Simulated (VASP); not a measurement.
# ZnCu: X-ray absorption with a core hole

Aim: an X-ray absorption edge of ZnCu by the supercell core-hole method. The cell has space group Pm-3m. The start is a cell from a database of measured crystal structures.

Method: PBE; plane waves and PAW (Zn, Zn, Cu), in the first sound run; inputs show where later runs differ, in VASP 6.6.1.

## Step 1: Set-up

It takes space group Pm-3m (No. 221, cubic). The conventional cell has a = 2.945 Å, b = 2.945 Å, c = 2.945 Å, α = 90.00°, β = 90.00°, γ = 90.00°. Zn has 8 Cu at 2.55 Å nearest. Nearest to Cu lie 8 Zn at 2.55 Å. Farther neighbours are not listed.

Structure file:

```cif
data_structure
_symmetry_space_group_name_H-M 'P 1'
_symmetry_Int_Tables_number 1
_cell_length_a 5.8900
_cell_length_b 5.8900
_cell_length_c 5.8900
_cell_angle_alpha 90.000
_cell_angle_beta 90.000
_cell_angle_gamma 90.000
_cell_volume 204.34
loop_
_atom_site_label
_atom_site_type_symbol
_atom_site_fract_x
_atom_site_fract_y
_atom_site_fract_z
_atom_site_occupancy
Zn1 Zn 0.25000 0.25000 0.25000 1
Zn2 Zn 0.25000 0.25000 0.75000 1
Zn3 Zn 0.25000 0.75000 0.25000 1
Zn4 Zn 0.25000 0.75000 0.75000 1
Zn5 Zn 0.75000 0.25000 0.25000 1
Zn6 Zn 0.75000 0.25000 0.75000 1
Zn7 Zn 0.75000 0.75000 0.25000 1
Zn8 Zn 0.75000 0.75000 0.75000 1
Cu9 Cu 0.00000 0.00000 0.00000 1
Cu10 Cu 0.00000 0.00000 0.50000 1
Cu11 Cu 0.00000 0.50000 0.00000 1
Cu12 Cu 0.00000 0.50000 0.50000 1
Cu13 Cu 0.50000 0.00000 0.00000 1
Cu14 Cu 0.50000 0.00000 0.50000 1
Cu15 Cu 0.50000 0.50000 0.00000 1
Cu16 Cu 0.50000 0.50000 0.50000 1
```

## Step 2: Supercell without a hole

The cell without a hole gives, with ICORELEVEL = 1, the Kohn-Sham core levels of the initial state. It is a supercell, which puts a hole 5.9 Å from its nearest image.

Contents of INCAR:

```
SYSTEM = ZnCu
PREC = Accurate
ENCUT = 400
EDIFF = 1E-05
NELM = 100
ISMEAR = 0
SIGMA = 0.05
LREAL = .FALSE.
ALGO = Normal
GGA = PE
NBANDS = 114
LASPH = .TRUE.
LWAVE = .FALSE.
LCHARG = .FALSE.
KPAR = 2
NCORE = 4
ICORELEVEL = 1
```

Contents of POSCAR:

```
ZnCu
1.0
    5.8900000000      0.0000000000      0.0000000000
    0.0000000000      5.8900000000      0.0000000000
    0.0000000000      0.0000000000      5.8900000000
Zn Zn Cu
1 7 8
Direct
    0.2500000000      0.2500000000      0.2500000000
    0.2500000000      0.2500000000      0.7500000000
    0.2500000000      0.7500000000      0.2500000000
    0.2500000000      0.7500000000      0.7500000000
    0.7500000000      0.2500000000      0.2500000000
    0.7500000000      0.2500000000      0.7500000000
    0.7500000000      0.7500000000      0.2500000000
    0.7500000000      0.7500000000      0.7500000000
    0.0000000000      0.0000000000      0.0000000000
    0.0000000000      0.0000000000      0.5000000000
    0.0000000000      0.5000000000      0.0000000000
    0.0000000000      0.5000000000      0.5000000000
    0.5000000000      0.0000000000      0.0000000000
    0.5000000000      0.0000000000      0.5000000000
    0.5000000000      0.5000000000      0.0000000000
    0.5000000000      0.5000000000      0.5000000000
```

Contents of KPOINTS:

```
Automatic mesh
0
Gamma
3 3 3
0 0 0
```

Potentials, in the order of the species: Zn, Zn and Cu (PBE family, release 64).

Command:

```
$ mpirun -np 8 vasp_std
```

Log:

```text
[banner, memory and clock lines left out]
running    8 mpi-ranks, on    1 nodes
 distrk:  each k-point on    4 cores,    2 groups
 distr:  one band on    4 cores,    1 groups

 POSCAR found type information on POSCAR ZnZnCu
 POSCAR found :  3 types and      16 ions
 LDA part: xc-table for (Slater+PW92), standard interpolation
 POSCAR, INCAR and KPOINTS ok, starting setup
 FFT: planning ... GRIDC
 FFT: planning ... GRID_SOFT
 FFT: planning ... GRID
 WAVECAR not read
 entering main loop
       N       E                     dE             d eps       ncg     rms          rms(c)
DAV:   1     0.163588192930E+04    0.16359E+04   -0.65836E+04   912   0.232E+03
DAV:   2     0.243152962455E+03   -0.13927E+04   -0.13400E+04   912   0.535E+02
DAV:   3    -0.339857087099E+02   -0.27714E+03   -0.26091E+03   912   0.240E+02
DAV:   4    -0.481211473208E+02   -0.14135E+02   -0.13916E+02  1022   0.701E+01
DAV:   5    -0.483651726332E+02   -0.24403E+00   -0.24353E+00  1064   0.943E+00    0.274E+01
DAV:   6    -0.469184509403E+02    0.14467E+01   -0.10199E+02  1160   0.115E+02    0.172E+01
DAV:   7    -0.393191974964E+02    0.75993E+01   -0.28487E+01  1078   0.118E+02    0.708E+00
DAV:   8    -0.394887924976E+02   -0.16960E+00   -0.31086E+00  1144   0.989E+00    0.439E+00
DAV:   9    -0.393986142959E+02    0.90178E-01   -0.18340E-01  1166   0.436E+00    0.546E-01
DAV:  10    -0.393976178922E+02    0.99640E-03   -0.20217E-02  1312   0.140E+00    0.251E-01
DAV:  11    -0.393970448802E+02    0.57301E-03   -0.49135E-03  1048   0.870E-01    0.555E-02
DAV:  12    -0.393970574102E+02   -0.12530E-04   -0.35202E-04  1200   0.145E-01    0.399E-02
DAV:  13    -0.393970605628E+02   -0.31525E-05   -0.62856E-05   912   0.622E-02
   1 F= -.39397061E+02 E0= -.39389626E+02  d E =-.148700E-01
```

Run time: 24 s. Hardware: 8 MPI ranks of AMD EPYC 7R43, shared host; peak memory 1.1 GiB; 3 min of CPU time.

Lines that name or quote the potential files are left out of all logs, and their timing lines are given in words.

OUTCAR, selected parts (step 2):

```text
ion  position               nearest neighbor table
   1  0.250  0.250  0.250-   9 2.55  10 2.55  11 2.55  12 2.55  13 2.55  14 2.55  15 2.55  16 2.55
                             5 2.94   2 2.94   3 2.94   2 2.94   3 2.94   5 2.94
   2  0.250  0.250  0.750-   9 2.55  10 2.55  11 2.55  12 2.55  13 2.55  14 2.55  15 2.55  16 2.55
                             6 2.94   1 2.94   4 2.94   1 2.94   4 2.94   6 2.94
   3  0.250  0.750  0.250-   9 2.55  10 2.55  11 2.55  12 2.55  13 2.55  14 2.55  15 2.55  16 2.55
                             7 2.94   1 2.94   4 2.94   4 2.94   1 2.94   7 2.94
   4  0.250  0.750  0.750-   9 2.55  10 2.55  11 2.55  12 2.55  13 2.55  14 2.55  15 2.55  16 2.55
                             8 2.94   2 2.94   3 2.94   3 2.94   2 2.94   8 2.94
   5  0.750  0.250  0.250-   9 2.55  10 2.55  11 2.55  12 2.55  13 2.55  14 2.55  15 2.55  16 2.55
                             7 2.94   1 2.94   6 2.94   6 2.94   7 2.94   1 2.94
   6  0.750  0.250  0.750-   9 2.55  10 2.55  11 2.55  12 2.55  13 2.55  14 2.55  15 2.55  16 2.55
                             8 2.94   2 2.94   5 2.94   5 2.94   8 2.94   2 2.94
   7  0.750  0.750  0.250-   9 2.55  10 2.55  11 2.55  12 2.55  13 2.55  14 2.55  15 2.55  16 2.55
                             8 2.94   3 2.94   5 2.94   8 2.94   5 2.94   3 2.94
   8  0.750  0.750  0.750-   9 2.55  10 2.55  11 2.55  12 2.55  13 2.55  14 2.55  15 2.55  16 2.55
                             7 2.94   4 2.94   6 2.94   7 2.94   6 2.94   4 2.94
   9  0.000  0.000  0.000-   1 2.55   2 2.55   3 2.55   4 2.55   5 2.55   6 2.55   7 2.55   8 2.55

  LATTYP: Found a simple cubic cell.
 ALAT       =     5.8900000000

 Subroutine GETGRP returns: Found 48 space group operations
 (whereof  6 operations were pure point group operations)

The static configuration has the point symmetry C_3v.
 The point group associated with its full space group is O_h .

 Found      4 irreducible k-points:

   k-points           NKPTS =      4   k-points in BZ     NKDIM =      4   number of bands    NBANDS=    114

   dimension x,y,z NGX =    40 NGY =   40 NGZ =   40
   dimension x,y,z NGXF=    80 NGYF=   80 NGZF=   80

   ENCUT  =  400.0 eV  29.40 Ry    5.42 a.u.   9.61  9.61  9.61*2*pi/ulx,y,z

   NELECT =     184.0000    total number of electrons

 k-points in reciprocal lattice and weights: Automatic mesh
   0.00000000  0.00000000  0.00000000       0.037
   0.33333333  0.00000000  0.00000000       0.222
   0.33333333  0.33333333  0.00000000       0.444
   0.33333333  0.33333333  0.33333333       0.296

 the core state eigenenergies are
   1-  1s  -9516.3507  2s  -1149.9127  2p   -995.5656  3s   -120.8049  3p    -74.9574

   2-  1s  -9516.3499  2s  -1149.9120  2p   -995.5649  3s   -120.8045  3p    -74.9570

   3-  1s  -9516.3499  2s  -1149.9120  2p   -995.5649  3s   -120.8045  3p    -74.9570

   4-  1s  -9516.3508  2s  -1149.9129  2p   -995.5658  3s   -120.8049  3p    -74.9574

   5-  1s  -9516.3499  2s  -1149.9120  2p   -995.5649  3s   -120.8045  3p    -74.9570

   6-  1s  -9516.3508  2s  -1149.9129  2p   -995.5658  3s   -120.8049  3p    -74.9574

   7-  1s  -9516.3508  2s  -1149.9129  2p   -995.5658  3s   -120.8049  3p    -74.9574

   8-  1s  -9516.3504  2s  -1149.9124  2p   -995.5653  3s   -120.8047  3p    -74.9572

   9-  1s  -8843.6859  2s  -1055.9796  2p   -910.4439  3s   -107.5530  3p    -64.9188

  10-  1s  -8843.6859  2s  -1055.9796  2p   -910.4439  3s   -107.5530  3p    -64.9188

  11-  1s  -8843.6859  2s  -1055.9796  2p   -910.4439  3s   -107.5530  3p    -64.9188

  12-  1s  -8843.6859  2s  -1055.9796  2p   -910.4439  3s   -107.5530  3p    -64.9188

  13-  1s  -8843.6859  2s  -1055.9796  2p   -910.4439  3s   -107.5530  3p    -64.9188

  14-  1s  -8843.6859  2s  -1055.9796  2p   -910.4439  3s   -107.5530  3p    -64.9188

  15-  1s  -8843.6859  2s  -1055.9796  2p   -910.4439  3s   -107.5530  3p    -64.9188

  16-  1s  -8843.6859  2s  -1055.9796  2p   -910.4439  3s   -107.5530  3p    -64.9188

 E-fermi :   5.5047

 k-point     1 :       0.0000    0.0000    0.0000
  band No.  band energies     occupation
    ...
     89       3.6541      2.00000
     90       3.6541      2.00000
     91       3.6541      2.00000
     92       3.6541      2.00000
     93       3.6541      2.00000
     94       7.2938      0.00000
     95       7.2939      0.00000
     96       7.2939      0.00000
     97       7.6436      0.00000
     98       7.6436      0.00000
    ...

 k-point     2 :       0.3333    0.0000    0.0000
  band No.  band energies     occupation
    ...
     89       3.6095      2.00000
     90       3.6095      2.00000
     91       4.7930      2.00000
     92       4.8973      2.00000
     93       4.8973      2.00000
     94       7.1129      0.00000
     95       7.1129      0.00000
     96       7.4568      0.00000
     97       7.8608      0.00000
     98       8.1065      0.00000
    ...

 k-point     3 :       0.3333    0.3333    0.0000
  band No.  band energies     occupation
    ...
     90       4.1004      2.00000
     91       5.2121      2.00000
     92       5.2121      2.00000
     93       5.4386      1.93823
     94       5.4528      1.85750
     95       5.5363      0.37094
     96       7.8397      0.00000
     97       8.8497      0.00000
     98       9.4980      0.00000
     99       9.5692      0.00000
    ...

  Total        4.0253401      4.0253401      4.0253401      0.0000000      0.0000000      0.0000000
  in kB       31.5622005     31.5622005     31.5622005      0.0000000      0.0000000      0.0000000
  external PRESSURE =      31.5622005 kB  Pullay stress =       0.0000000 kB

  energy-cutoff  :      400.00
  volume of cell :      204.34
      direct lattice vectors                 reciprocal lattice vectors
     5.890000000  0.000000000  0.000000000     0.169779287  0.000000000  0.000000000
     0.000000000  5.890000000  0.000000000     0.000000000  0.169779287  0.000000000
     0.000000000  0.000000000  5.890000000     0.000000000  0.000000000  0.169779287

 POSITION                                       TOTAL-FORCE (eV/Angst)
 -----------------------------------------------------------------------------------
      1.47250      1.47250      1.47250        -0.000000      0.000000     -0.000000
      1.47250      1.47250      4.41750         0.000000      0.000000     -0.000000
      1.47250      4.41750      1.47250         0.000000      0.000000     -0.000000
      1.47250      4.41750      4.41750        -0.000000      0.000000     -0.000000
      4.41750      1.47250      1.47250        -0.000000      0.000000      0.000000
      4.41750      1.47250      4.41750         0.000000      0.000000     -0.000000
      4.41750      4.41750      1.47250        -0.000000      0.000000     -0.000000
      4.41750      4.41750      4.41750        -0.000000      0.000000     -0.000000
      0.00000      0.00000      0.00000        -0.000007     -0.000007     -0.000007
      0.00000      0.00000      2.94500        -0.000007     -0.000007      0.000007
      0.00000      2.94500      0.00000        -0.000007      0.000007     -0.000007
      0.00000      2.94500      2.94500        -0.000007      0.000007      0.000007
      2.94500      0.00000      0.00000         0.000007     -0.000007     -0.000007
      2.94500      0.00000      2.94500         0.000007     -0.000007      0.000007
      2.94500      2.94500      0.00000         0.000007      0.000007     -0.000007
      2.94500      2.94500      2.94500         0.000007      0.000007      0.000007
 -----------------------------------------------------------------------------------
    total drift:                               -0.000000      0.000000      0.000000

  FREE ENERGIE OF THE ION-ELECTRON SYSTEM (eV)
  ---------------------------------------------------
  free  energy   TOTEN  =       -39.3970605628 eV

  energy  without entropy=      -39.3821905784  energy(sigma->0) =      -39.38962557

[... 1 further part left out ...]
```

The k-mesh is coarse for a metal. These are scalar-relativistic Kohn-Sham levels of the ground state, with no core hole, so they are not binding energies.

Numbers from this step:

- free energy (TOTEN): -39.40 eV
- energy at zero smearing: -39.39 eV
- Fermi energy: 5.505 eV
- pressure: 3.156 GPa

The two shallowest core shells, for the first atom of each element alone. Core levels, by row:

| atom | shell | level below the Fermi level (eV) |
| --- | --- | --- |
| Zn1 | 3s | 126.3 |
| Zn1 | 3p | 80.46 |
| Cu9 | 3s | 113.1 |
| Cu9 | 3p | 70.42 |

(Part 1 of 3 ends here.)

[Lines on the potential files, build, host, timing and source positions are cut from VASP's logs without a mark.]

[Logs are printed without paths, hosts, clocks, repeated set-up lines and the standing remarks that a program may print on its own settings, such as how far it seeks lower states.]

[Hosts, paths, dates, database ids (printed as entryN), source tags and the programs' standing remarks are cut or masked in the printed files.]
